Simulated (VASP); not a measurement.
A run of VASP 6.6.1:

File POSCAR:

```
CuSn
1.0
    4.1900015407      0.0000000000      0.0000000000
   -2.0950007704      3.6286477762      0.0000000000
    0.0000000000      0.0000000000      5.0860000000
Cu Sn
2 2
Direct
    0.0000000000      0.0000000000      0.0000000000
    0.0000000000      0.0000000000      0.5000000000
    0.3333333333      0.6666666667      0.2500000000
    0.6666666667      0.3333333333      0.7500000000
```

Contents of INCAR.step1:

```
PREC = Accurate ; ENCUT = 520
EDIFF = 1E-6 ; ISMEAR = -1
SIGMA = 0.05 ; LREAL = F
LASPH = T ; NELM = 100
ALGO = Fast ; ISIF = 2
LWAVE = F ; LCHARG = T
LMAXMIX = 4 ; GGA = PE
NBANDS = 33
```

File KPOINTS.step1:

```
Automatic mesh
0
Gamma
  10 10 7
```

Contents of INCAR.step2:

```
PREC = Accurate ; ENCUT = 520
EDIFF = 1E-6 ; ISMEAR = -5
SIGMA = 0.05 ; LREAL = F
LASPH = T ; NELM = 100
ALGO = Fast ; ISIF = 2
LWAVE = F ; LCHARG = F
LMAXMIX = 4 ; GGA = PE
LORBIT = 11 ; NBANDS = 33
NEDOS = 1001 ; ICHARG = 11
```

Contents of KPOINTS.step2:

```
Automatic mesh
0
Gamma
  15 15 11
```

Potentials or basis: VASP PAW PBE potentials, release 64 (Cu, Sn_d).

The run is started by

```console
$ cat potpaw_PBE.64/Cu/POTCAR potpaw_PBE.64/Sn_d/POTCAR > POTCAR
$ cp INCAR.step1 INCAR
$ cp KPOINTS.step1 KPOINTS
$ mpirun -np 1 vasp_std > vasp.out
$ cp INCAR.step2 INCAR
$ cp KPOINTS.step2 KPOINTS
$ mpirun -np 1 vasp_std > vasp.out
```

Hardware: 1 thread of Intel(R) Xeon(R) 6975P-C (Granite Rapids), on a shared host.

Q: How long does it take, and how much memory?

A: It took 4.4 min on 1 thread of Intel(R) Xeon(R) 6975P-C (Granite Rapids), with other jobs on the host, peak memory 0.45 GiB. Counts: scf iterations 12, k points 162.
